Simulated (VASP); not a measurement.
# AlIr in VASP: a series of runs

The runs below take AlIr through single point, with r2SCAN+D3(BJ).

Program: VASP 6.6.1. These are calculated values, not measurements. Logs are shortened: lines on timing, memory, paths and dates and some standing lists are left out, and cuts for length are marked.

## Step 1: The cell of the first run

The cell holds layers a few Å apart, 4 atoms: a = 2.995 Å, b = 2.995 Å, c = 7.989 Å, α = 90.00°, β = 90.00°, γ = 90.00°.

## Step 2: Single point, r2SCAN+D3(BJ)

Contents of POSCAR:

```
AlIr
1.0
    2.9945550000      0.0000000000      0.0000000000
    0.0000000000      2.9945550000      0.0000000000
    0.0000000000      0.0000000000      7.9891100000
Al Ir
2 2
Direct
    0.0000000000      0.0000000000      0.0000000000
    0.0000000000      0.0000000000      0.3748296118
    0.5000000000      0.5000000000      0.1874148059
    0.5000000000      0.5000000000      0.5622444177
```

Contents of INCAR.step1:

```
SYSTEM = AlIr
  PREC = Accurate
  ENCUT = 440
  ISMEAR = -1
  SIGMA = 0.05
  LREAL = .False.
  LASPH = .True.
  NELM = 120
  NBANDS = 20
  GGA = PE
  ALGO = Normal
  EDIFF = 1E-5
  LWAVE = .True.
  LCHARG = .False.
  GGA_COMPAT = .False.
  NELMDL = -8
```

Contents of INCAR.step2:

```
SYSTEM = AlIr
  PREC = Accurate
  ENCUT = 440
  EDIFF = 1E-6
  ISMEAR = -1
  SIGMA = 0.05
  LREAL = .False.
  LASPH = .True.
  NELM = 120
  ALGO = Normal
  ISIF = 2
  LWAVE = .False.
  LCHARG = .False.
  METAGGA = R2SCAN
  LMIXTAU = .True.
  IVDW = 12
  VDW_S6 = 1.0
  VDW_S8 = 0.78981345
  VDW_A1 = 0.49484001
  VDW_A2 = 5.73083694
  NBANDS = 20
  ISTART = 1
  GGA_COMPAT = .False.
```

Contents of KPOINTS:

```
Automatic mesh
0
Gamma
  6 6 3
  0 0 0
```

Potentials or basis: VASP PAW PBE potentials, release 64 (Al, Ir).

Run with:

```bash
cat potpaw_PBE.64/Al/POTCAR potpaw_PBE.64/Ir/POTCAR > POTCAR
cp INCAR.step1 INCAR
mpirun -np 1 vasp_std > vasp.out
cp INCAR.step2 INCAR
mpirun -np 1 vasp_std > vasp.out
```

OUTCAR:

```text
SYSTEM = AlIr
   PREC = Accurate
   ENCUT = 440
   EDIFF = 1E-6
   ISMEAR = -1
   LREAL = .False.
   LASPH = .True.
   NELM = 120
   ISIF = 2
   METAGGA = R2SCAN
   IVDW = 12
   ISTART = 1
 IVDW          = 12

 ion  position               nearest neighbor table
   1  0.000  0.000  0.000-   3 2.59   3 2.59   3 2.59   3 2.59   2 2.99
   2  0.000  0.000  0.375-   4 2.59   4 2.59   4 2.59   4 2.59   3 2.59   3 2.59   3 2.59   3 2.59
                             1 2.99
   3  0.500  0.500  0.187-   1 2.59   1 2.59   1 2.59   1 2.59   2 2.59   2 2.59   2 2.59   2 2.59
                             4 2.99
   4  0.500  0.500  0.562-   2 2.59   2 2.59   2 2.59   2 2.59   3 2.99

  LATTYP: Found a simple tetragonal cell.
 ALAT       =     2.9945550000
 C/A-ratio  =     2.6678788668

  Lattice vectors:

 A1 = (   2.9945550000,   0.0000000000,   0.0000000000)
 A2 = (   0.0000000000,   2.9945550000,   0.0000000000)
 A3 = (   0.0000000000,   0.0000000000,   7.9891100000)

Analysis of symmetry for initial positions (statically):
=====================================================================
 Subroutine PRICEL returns:
 Original cell was already a primitive cell.

 Routine SETGRP: Setting up the symmetry group for a
 simple tetragonal supercell.

 Subroutine GETGRP returns: Found  8 space group operations
 (whereof  8 operations were pure point group operations)
 out of a pool of 16 trial point group operations.

The static configuration has the point symmetry C_4v.

Analysis of symmetry for dynamics (positions and initial velocities):
=====================================================================
 Subroutine PRICEL returns:
 Original cell was already a primitive cell.

 Routine SETGRP: Setting up the symmetry group for a
 simple tetragonal supercell.

 Subroutine GETGRP returns: Found  8 space group operations
 (whereof  8 operations were pure point group operations)
 out of a pool of 16 trial point group operations.

The dynamic configuration has the point symmetry C_4v.

 Subroutine INISYM returns: Found  8 space group operations
 (whereof  8 operations are pure point group operations),
 and found     1 'primitive' translations

----------------------------------------------------------------------------------------

                                     Primitive cell

  volume of cell :      71.6412

  direct lattice vectors                    reciprocal lattice vectors
     2.994555000  0.000000000  0.000000000     0.333939433  0.000000000  0.000000000
     0.000000000  2.994555000  0.000000000     0.000000000  0.333939433  0.000000000
     0.000000000  0.000000000  7.989110000     0.000000000  0.000000000  0.125170388

  length of vectors
     2.994555000  2.994555000  7.989110000     0.333939433  0.333939433  0.125170388

  position of ions in fractional coordinates (direct lattice)
     0.000000000  0.000000000  0.000000000
     0.000000000  0.000000000  0.374829612
     0.500000000  0.500000000  0.187414806
     0.500000000  0.500000000  0.562244418

  ion indices of the primitive-cell ions
   primitive index   ion index
                 1           1
                 2           2
                 3           3
                 4           4

----------------------------------------------------------------------------------------

 KPOINTS: Automatic mesh

Automatic generation of k-mesh.
 Grid dimensions read from file:
 generate k-points for:    6    6    3

 Generating k-lattice:

  Cartesian coordinates                     Fractional coordinates (reciprocal lattice)
     0.055656572  0.000000000  0.000000000     0.166666667  0.000000000  0.000000000
     0.000000000  0.055656572  0.000000000     0.000000000  0.166666667  0.000000000
     0.000000000  0.000000000  0.041723463     0.000000000  0.000000000  0.333333333

  Length of vectors
     0.055656572  0.055656572  0.041723463

  Shift w.r.t. Gamma in fractional coordinates (k-lattice)
     0.000000000  0.000000000  0.000000000

 Subroutine IBZKPT returns following result:
 ===========================================

 Found     20 irreducible k-points:

 Following reciprocal coordinates:
            Coordinates               Weight
  0.000000  0.000000  0.000000      1.000000
  0.166667  0.000000  0.000000      4.000000
  0.333333  0.000000  0.000000      4.000000
  0.500000  0.000000  0.000000      2.000000
  0.166667  0.166667  0.000000      4.000000
  0.333333  0.166667  0.000000      8.000000
[... 12 lines left out ...]
  0.500000  0.333333  0.333333      8.000000
  0.500000  0.500000  0.333333      2.000000
   k-points           NKPTS =     20   k-points in BZ     NKDIM =     20   number of bands    NBANDS=     20
   number of dos      NEDOS =    301   number of ions     NIONS =      4
   total plane-waves  NPLWV =  22400
   dimension x,y,z NGX =    20 NGY =   20 NGZ =   56
   dimension x,y,z NGXF=    40 NGYF=   40 NGZF=  112
   ions per type =               2   2
   NGX,Y,Z   is equivalent  to a cutoff of  11.10, 11.10, 11.65 a.u.
   NGXF,Y,Z  is equivalent  to a cutoff of  22.21, 22.21, 23.31 a.u.
 SYSTEM =  AlIr
   PREC   = accura    normal or accurate (medium, high low for compatibility)
   ISTART =      1    job   : 0-new  1-cont  2-samecut
   ICHARG =      0    charge: 1-file 2-atom 10-const
   ISPIN  =      1    spin polarized calculation?
   LNONCOLLINEAR =      F non collinear calculations
   LSORBIT =      F    spin-orbit coupling
   LASPH  =      T    aspherical Exc in radial PAW
   ENCUT  =  440.0 eV  32.34 Ry    5.69 a.u.   5.12  5.12 13.66*2*pi/ulx,y,z
   NELM   =    120;   NELMIN=  2; NELMDL=  0     # of ELM steps
   EDIFF  = 0.1E-05   stopping-criterion for ELM
   LREAL  =      F    real-space projection
   EDIFFG = 0.1E-04   stopping-criterion for IOM
   NSW    =      0    number of steps for IOM
   IBRION =     -1    ionic relax: 0-MD 1-quasi-New 2-CG
   NFREE  =      0    steps in history (QN), initial steepest desc. (CG)
   ISIF   =      2    stress and relaxation
   ISYM   =      2    0-nonsym 1-usesym 2-fastsym
   POTIM  = 0.5000    time-step for ionic-motion
   TEBEG  =    0.0;   TEEND  =   0.0 temperature during run
   PSTRESS=    0.0 pullay stress
   NELECT =      24.0000    total number of electrons
   NUPDOWN=      -1.0000    fix difference up-down
   EMIN   =  10.00;   EMAX   =-10.00  energy-range for DOS
   EFERMI =   0.00;   METHOD = LEGACY
   ISMEAR =    -1;   SIGMA  =   0.05  broadening in eV -4-tet -1-fermi 0-gaus
   EFERMI_NEDOS =   21; number of points for ismear=-14 and -15
   IALGO  =     38    algorithm
   IMIX   =      4    mixing-type and parameters
     AMIX     =   0.40;   BMIX     =  1.00
     AMIX_MAG =   1.60;   BMIX_MAG =  1.00
  volume/ion in A,a.u.               =      17.91       120.86
  Fermi-wavevector in a.u.,A,eV,Ry     =   1.136992  2.148604 17.588957  1.292752
  Thomas-Fermi vector in A             =   2.273698
   LORBIT       =      0    0 simple, 1 ext, 2 COOP (PROOUT), +10 PAW based schemes
   METAGGA = R2SCAN    functional components
   LHFCALC =     F    Hartree Fock is set to
   AEXX    =    0.0000 exact exchange contribution
   IVDW    =    12    specifies the selected vdW correction
   LEPSILON=     F    determine dielectric tensor
   LRPA    =     F    only Hartree local field effects (RPA)
 non-spin polarized calculation
  energy-cutoff  :      440.00
  volume of cell :       71.64
 maximum number of plane-waves:      1519
   NGX = 11   NGY = 11   NGZ = 27

 number of electron      24.0000001 magnetization

 Free energy of the ion-electron system (eV)
  ---------------------------------------------------
  ext. energy  EPLUGINS =         0.00000000
  ---------------------------------------------------
  free energy    TOTEN  =      -119.40453300 eV

  energy without entropy =     -119.38585920  energy(sigma->0) =     -119.39519610

 E-fermi :   6.5973     XC(G=0): -11.7855

 val. band max:        6.5958932372   @ k =   0.5000   0.0000   0.0000
 cond. band min:       6.6219902617   @ k =   0.5000   0.5000   0.0000
 fundamental gap:      0.0260970244
 Fermi energy:         6.5973030216

 k-point     1 :       0.0000    0.0000    0.0000
  band No.  band energies     occupation
      1      -4.8738      2.00000
      2      -1.6236      2.00000
      3       0.1503      2.00000
      4       1.0802      2.00000
      5       2.2125      2.00000
      6       3.2151      2.00000
[... 12 lines left out ...]
     19      16.4831      0.00000
     20      17.0790      0.00000

 k-point     2 :       0.1667    0.0000    0.0000
  band No.  band energies     occupation
      1      -4.2913      2.00000
      2      -1.2762      2.00000
      3       0.5257      2.00000
      4       1.3118      2.00000
      5       2.4013      2.00000
      6       3.2548      2.00000
[... 12 lines left out ...]
     19      15.0320      0.00000
     20      16.6659      0.00000

 k-point     3 :       0.3333    0.0000    0.0000
  band No.  band energies     occupation
      1      -2.7167      2.00000
      2      -0.7105      2.00000
      3       1.1914      2.00000
      4       1.3651      2.00000
      5       2.6037      2.00000
      6       3.3964      2.00000
[... 12 lines left out ...]
     19      15.5559      0.00000
     20      15.8970      0.00000

 k-point     4 :       0.5000    0.0000    0.0000
  band No.  band energies     occupation
      1      -0.9825      2.00000
      2      -0.6312      2.00000
      3       0.0911      2.00000
      4       1.6549      2.00000
      5       2.8204      2.00000
      6       3.0065      2.00000
[... 12 lines left out ...]
     19      14.3845      0.00000
     20      14.7868      0.00000

 k-point     5 :       0.1667    0.1667    0.0000
  band No.  band energies     occupation
      1      -3.7266      2.00000
      2      -0.9640      2.00000
      3       0.9448      2.00000
      4       1.6063      2.00000
      5       2.7082      2.00000
      6       2.7579      2.00000
[... 12 lines left out ...]
     19      14.2578      0.00000
     20      16.0240      0.00000

 k-point     6 :       0.3333    0.1667    0.0000
  band No.  band energies     occupation
      1      -2.2261      2.00000
      2      -0.4317      2.00000
      3       1.3215      2.00000
      4       1.7922      2.00000
      5       2.2368      2.00000
      6       3.2000      2.00000
[... 12 lines left out ...]
     19      13.5442      0.00000
     20      14.6407      0.00000

 k-point     7 :       0.5000    0.1667    0.0000
  band No.  band energies     occupation
      1      -0.4422      2.00000
      2      -0.2814      2.00000
      3      -0.1026      2.00000
      4       1.9341      2.00000
      5       2.6275      2.00000
      6       2.6580      2.00000
[... 12 lines left out ...]
     19      14.4800      0.00000
     20      15.0477      0.00000
[... 185 lines left out ...]
 k-point    16 :       0.3333    0.1667    0.3333
  band No.  band energies     occupation
      1      -2.1980      2.00000
      2      -0.4855      2.00000
      3       1.3511      2.00000
      4       1.8432      2.00000
      5       2.1850      2.00000
      6       3.2149      2.00000
[... 12 lines left out ...]
     19      14.4467      0.00000
     20      15.1327      0.00000

 k-point    17 :       0.5000    0.1667    0.3333
  band No.  band energies     occupation
      1      -0.4399      2.00000
      2      -0.2423      2.00000
      3      -0.0951      2.00000
      4       1.8513      2.00000
      5       2.5677      2.00000
      6       2.7316      2.00000
[... 12 lines left out ...]
     19      14.0613      0.00000
     20      15.2406      0.00000

 k-point    18 :       0.3333    0.3333    0.3333
  band No.  band energies     occupation
      1      -1.2308      2.00000
      2       0.0961      2.00000
      3       1.2751      2.00000
      4       1.3878      2.00000
      5       2.8810      2.00000
      6       2.9177      2.00000
[... 12 lines left out ...]
     19      14.0613      0.00000
     20      14.0684      0.00000

 k-point    19 :       0.5000    0.3333    0.3333
  band No.  band energies     occupation
      1      -0.8616      2.00000
      2       0.3744      2.00000
      3       1.0424      2.00000
      4       1.6643      2.00000
      5       2.4098      2.00000
      6       3.0672      2.00000
[... 12 lines left out ...]
     19      12.2701      0.00000
     20      12.8843      0.00000

 k-point    20 :       0.5000    0.5000    0.3333
  band No.  band energies     occupation
      1      -1.1524      2.00000
      2       0.8281      2.00000
      3       0.8281      2.00000
      4       2.0133      2.00000
      5       2.7450      2.00000
      6       3.1586      2.00000
[... 12 lines left out ...]
     19      11.8925      0.00000
     20      11.8925      0.00000

------------------------ aborting loop because EDIFF is reached ----------------------------------------

 Edisp (eV)   -0.81041

 E8    (eV) :    -0.2949

  FORCE on cell =-STRESS in cart. coord.  units (eV):
  Direction    XX          YY          ZZ          XY          YZ          ZX
  --------------------------------------------------------------------------------------
  -------------------------------------------------------------------------------------
  Total      -6.38672    -6.38672    -5.51787     0.00000    -0.00000     0.00000
  in kB    -142.83189  -142.83189  -123.40114     0.00000    -0.00000     0.00000
  external pressure =     -136.35 kB  Pullay stress =        0.00 kB

 VOLUME and BASIS-vectors are now :
 -----------------------------------------------------------------------------
  energy-cutoff  :      440.00
  volume of cell :       71.64
      direct lattice vectors                 reciprocal lattice vectors
     2.994555000  0.000000000  0.000000000     0.333939433  0.000000000  0.000000000
     0.000000000  2.994555000  0.000000000     0.000000000  0.333939433  0.000000000
     0.000000000  0.000000000  7.989110000     0.000000000  0.000000000  0.125170388

 POSITION                                       TOTAL-FORCE (eV/Angst)
 -----------------------------------------------------------------------------------
      0.00000      0.00000      0.00000        -0.000000      0.000000     -0.300813
      0.00000      0.00000      2.99455        -0.000000     -0.000000      2.318349
      1.49728      1.49728      1.49728        -0.000000      0.000000     -1.383979
      1.49728      1.49728      4.49183         0.000000      0.000000     -0.633557
 -----------------------------------------------------------------------------------
    total drift:                               -0.000000      0.000000      0.002445

  FREE ENERGIE OF THE ION-ELECTRON SYSTEM (eV)
  ---------------------------------------------------
  free  energy   TOTEN  =      -120.2149457442 eV

  energy  without entropy=     -120.1962719404  energy(sigma->0) =     -120.20560884
```

It took 97 s on 1 thread of Intel Xeon 8259CL, shared host; peak memory 0.18 GiB.

What came out:

- Free energy: -120.2149 eV
- Largest force: 2.318 eV/Å
- Band gap on the k mesh: zero (bands 12 and 13 overlap by 2.20 eV)
- Dispersion energy per atom: -0.203 eV

Forces on the atoms (eV/Å):
```
Al   0.000  0.000 -0.301
Al   0.000  0.000  2.318
Ir   0.000  0.000 -1.384
Ir   0.000  0.000 -0.634
```

Caveat: the PAW data sets were made with another functional, which shifts forces and pressure a little; spin-orbit coupling is left out, which moves the levels of the heavy elements.

(Continued in part 2 of 2.)

The gap in the log of VASP goes by the Fermi energy; the results here count the filled bands.